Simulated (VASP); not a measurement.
# YbPd (Pm-3m) in VASP: reference runs, part 2 of 2

VASP 6.6.1.

### Step 3. Single point, PBE, collinear spin, ferromagnetic start (atoms moved at random, drawn with an rms of 0.05 Å)

Contents of INCAR:

```
ALGO = Normal
EDIFF = 1E-7
ENCUT = 520
GGA = PE
ISIF = 2
ISMEAR = -1
ISPIN = 2
LASPH = T
LCHARG = F
LMAXMIX = 6
LORBIT = 11
LREAL = F
LWAVE = F
MAGMOM = 1 0
NBANDS = 28
NELM = 120
PREC = Accurate
SIGMA = 0.05
```

Contents of KPOINTS:

```
k-points
0
Gamma
  8 8 8
```

Contents of POSCAR:

```
YbPd
1.0
    3.4470000000      0.0000000000      0.0000000000
    0.0000000000      3.4470000000      0.0000000000
    0.0000000000      0.0000000000      3.4470000000
Yb Pd
1 1
Direct
    0.4906290000      0.5083560000      0.5059000000
    0.0060710000     -0.0038110000      0.0041350000
```

Potentials or basis: VASP PAW PBE potentials, release 64 (Yb, Pd).

Launch:

```
cat potpaw_PBE.64/Yb/POTCAR potpaw_PBE.64/Pd/POTCAR > POTCAR
mpirun -np 1 vasp_std > vasp.out
```

OUTCAR:

```text
EDIFF = 1E-7
   ENCUT = 520
   GGA = PE
   ISIF = 2
   ISMEAR = -1
   ISPIN = 2
   LASPH = T
   LORBIT = 11
   LREAL = F
   NELM = 120
   PREC = Accurate

 ion  position               nearest neighbor table
   1  0.491  0.508  0.506-   2 2.93   2 2.93   2 2.98   2 2.98   2 2.99   2 3.00   2 3.04   2 3.04

   2  0.006  0.996  0.004-   1 2.93   1 2.93   1 2.98   1 2.98   1 2.99   1 3.00   1 3.04   1 3.04

  LATTYP: Found a simple cubic cell.
 ALAT       =     3.4470000000

  Lattice vectors:

 A1 = (   3.4470000000,   0.0000000000,   0.0000000000)
 A2 = (   0.0000000000,   3.4470000000,   0.0000000000)
 A3 = (   0.0000000000,   0.0000000000,   3.4470000000)

Analysis of symmetry for initial positions (statically):
=====================================================================
 Subroutine PRICEL returns:
 Original cell was already a primitive cell.

 Routine SETGRP: Setting up the symmetry group for a
 simple cubic supercell.

 Subroutine GETGRP returns: Found  1 space group operations
 (whereof  1 operations were pure point group operations)
 out of a pool of 48 trial point group operations.

The static configuration has the point symmetry C_1 .

Analysis of symmetry for dynamics (positions and initial velocities):
=====================================================================
 Subroutine PRICEL returns:
 Original cell was already a primitive cell.

 Routine SETGRP: Setting up the symmetry group for a
 simple cubic supercell.

 Subroutine GETGRP returns: Found  1 space group operations
 (whereof  1 operations were pure point group operations)
 out of a pool of 48 trial point group operations.

The dynamic configuration has the point symmetry C_1 .

Analysis of structural, dynamic, and magnetic symmetry:
=====================================================================
 Subroutine PRICEL returns:
 Original cell was already a primitive cell.

 Routine SETGRP: Setting up the symmetry group for a
[... 152 lines left out ...]
  ---------------------------------------------------
  free energy    TOTEN  =       -10.27210387 eV

  energy without entropy =      -10.21959924  energy(sigma->0) =      -10.24585155

 E-fermi :   5.1363     XC(G=0): -11.7447

 val. band max:        5.1110733374   @ k =   0.1250   0.0000   0.5000
 cond. band min:       5.1573047144   @ k =   0.5000   0.0000   0.0000
 fundamental gap:      0.0462313770
 Fermi energy:         5.1363108046

 spin component 1

 k-point     1 :       0.0000    0.0000    0.0000
  band No.  band energies     occupation
      1     -46.1342      1.00000
      2     -18.2915      1.00000
      3     -18.2906      1.00000
      4     -18.2903      1.00000
      5      -1.0655      1.00000
      6       1.2236      1.00000
[... 733 lines left out ...]
     27      20.6512      0.00000
     28      22.1913      0.00000

 [... further k-points ...]

 spin component 2

 k-point     1 :       0.0000    0.0000    0.0000
  band No.  band energies     occupation
      1     -46.2384      1.00000
      2     -18.3631      1.00000
      3     -18.3622      1.00000
      4     -18.3619      1.00000
      5      -1.0689      1.00000
      6       1.2178      1.00000
[... 733 lines left out ...]
     27      20.6432      0.00000
     28      22.1769      0.00000

 [... further k-points ...]

------------------------ aborting loop because EDIFF is reached ----------------------------------------

  FORCE on cell =-STRESS in cart. coord.  units (eV):
  Direction    XX          YY          ZZ          XY          YZ          ZX
  --------------------------------------------------------------------------------------
  -------------------------------------------------------------------------------------
  Total        1.0147764      1.0196377      1.0285710     -0.0236086      0.0039008     -0.0026937
  in kB       39.6969437     39.8871152     40.2365753     -0.9235424      0.1525970     -0.1053754
  external PRESSURE =      39.9402114 kB  Pullay stress =       0.0000000 kB

 VOLUME and BASIS-vectors are now :
 -----------------------------------------------------------------------------
  energy-cutoff  :      520.00
  volume of cell :       40.96
      direct lattice vectors                 reciprocal lattice vectors
     3.447000000  0.000000000  0.000000000     0.290107340  0.000000000  0.000000000
     0.000000000  3.447000000  0.000000000     0.000000000  0.290107340  0.000000000
     0.000000000  0.000000000  3.447000000     0.000000000  0.000000000  0.290107340

 POSITION                                       TOTAL-FORCE (eV/Angst)
 -----------------------------------------------------------------------------------
      1.69120      1.75230      1.74384         0.182637     -0.144140     -0.020569
      0.02093      3.43386      0.01425        -0.182637      0.144140      0.020569
 -----------------------------------------------------------------------------------
    total drift:                               -0.000157      0.000434      0.000581

  FREE ENERGIE OF THE ION-ELECTRON SYSTEM (eV)
  ---------------------------------------------------
  free  energy   TOTEN  =       -10.2721038659 eV

  energy  without entropy=      -10.2195992417  energy(sigma->0) =      -10.24585155

 total charge

# of ion       s       p       d       f       tot
--------------------------------------------------
    1        2.198   6.066   0.428  13.507  22.198
    2        0.614   0.277   8.584   0.000   9.475
--------------------------------------------------
tot          2.812   6.342   9.011  13.507  31.673

 magnetization (x)

# of ion       s       p       d       f       tot
--------------------------------------------------
    1       -0.000   0.003   0.000  -0.245  -0.242
    2       -0.002   0.002  -0.009   0.000  -0.009
--------------------------------------------------
tot         -0.002   0.004  -0.009  -0.245  -0.251
```

Wall time 7 min (1 thread of Intel Xeon 6975P-C (Granite Rapids), shared host); peak memory 0.58 GiB.

Results:

```
Free energy                                           : -10.2721 eV
Pressure                                              : 4.0 GPa
Largest force                                         : 0.234 eV/Å
Band gap on the k mesh                                : none (metal or under the smearing width)
Net moment                                            : -0.25 μB per cell
Site moments                                          : Yb -0.24; Pd -0.01 μB
Valence electrons inside the program's atomic spheres : Yb 22.20; Pd 9.47
```

Forces on the atoms (eV/Å):
```
Yb   0.183 -0.144 -0.021
Pd  -0.183  0.144  0.021
```

Stress tensor (GPa, compression positive):
```
 3.97 -0.09 -0.01
-0.09  3.99  0.02
-0.01  0.02  4.02
```

Levels at points of the mesh, in eV from the Fermi level:
Spin up:
```
           k point  band 15  band 16  band 17  band 18  band 19  band 20
(0.00, 0.00, 0.00)    -0.23    -0.23    -0.18     2.77     2.79     7.36
(0.50, 0.00, 0.00)    -0.10    -0.10    -0.06     0.02     1.69     3.49
(0.00, 0.50, 0.00)    -0.10    -0.10    -0.06     0.02     1.69     3.49
(0.00, 0.00, 0.50)    -0.10    -0.10    -0.06     0.02     1.70     3.50
(0.50, 0.50, 0.00)    -0.17    -0.16    -0.14     1.77     1.78     3.17
(0.00, 0.50, 0.50)    -0.16    -0.16    -0.14     1.78     1.78     3.15
(0.50, 0.00, 0.50)    -0.16    -0.16    -0.14     1.77     1.79     3.16
(0.50, 0.50, 0.50)    -0.24    -0.24    -0.18    -0.18    -0.18     4.85
```
Spin down:
```
           k point  band 14  band 15  band 16  band 17  band 18  band 19  band 20  band 21
(0.00, 0.00, 0.00)    -0.42    -0.42    -0.42    -0.41     2.76     2.78     7.33     7.34
(0.50, 0.00, 0.00)    -0.34    -0.29    -0.29    -0.28    -0.08     1.68     3.48     3.48
(0.00, 0.50, 0.00)    -0.34    -0.29    -0.29    -0.28    -0.08     1.68     3.48     3.48
(0.00, 0.00, 0.50)    -0.34    -0.29    -0.29    -0.28    -0.08     1.69     3.48     3.49
(0.50, 0.50, 0.00)    -0.43    -0.35    -0.34    -0.18     1.76     1.76     3.16     6.22
(0.00, 0.50, 0.50)    -0.43    -0.35    -0.34    -0.18     1.76     1.77     3.14     6.21
(0.50, 0.00, 0.50)    -0.43    -0.35    -0.34    -0.18     1.76     1.77     3.14     6.21
(0.50, 0.50, 0.50)    -0.37    -0.37    -0.37    -0.28    -0.27    -0.27     4.84     8.56
```

Caveat: spin-orbit coupling is left out, which moves the levels of the heavy elements; without U or exact exchange the f levels are misplaced, which can shift volumes. The state reached can hang on the start; a lower one may exist.
